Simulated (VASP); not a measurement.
A run of VASP 6.6.1:

The input INCAR:

```
  PREC = Accurate
  ENCUT = 520
  EDIFF = 1E-6
  ISMEAR = -1
  SIGMA = 0.05
  LREAL = False
  LASPH = True
  NELM = 100
  ALGO = Normal
  ISIF = 2
  LWAVE = False
  LCHARG = False
  ISPIN = 2
  MAGMOM = 0.6 2
  LORBIT = 11
  LMAXMIX = 6
  METAGGA = R2SCAN
  LMIXTAU = True
```

KPOINTS

```
regular mesh
0
Gamma
  6 6 6
```

File POSCAR:

```
TmIr
1.0
    3.3530000000      0.0000000000      0.0000000000
    0.0000000000      3.3530000000      0.0000000000
    0.0000000000      0.0000000000      3.3530000000
Ir Tm
1 1
Direct
    0.0000000000      0.0000000000      0.0000000000
    0.5000000000      0.5000000000      0.5000000000
```

Potentials or basis: VASP PAW PBE potentials, release 64 (Ir, Tm).

The run is started by

```bash
$ cat potpaw_PBE.64/Ir/POTCAR potpaw_PBE.64/Tm/POTCAR > POTCAR
$ mpirun -np 1 vasp_std > vasp.out
```

Hardware: 1 thread of Intel(R) Xeon(R) Platinum 8488C (Sapphire Rapids), with other jobs on the host.

Estimate the wall time of this run.

It took 6.3 min on 1 thread of Intel(R) Xeon(R) Platinum 8488C (Sapphire Rapids), on a shared host, peak memory 0.21 GiB. Counts: scf iterations 59, k points 20.
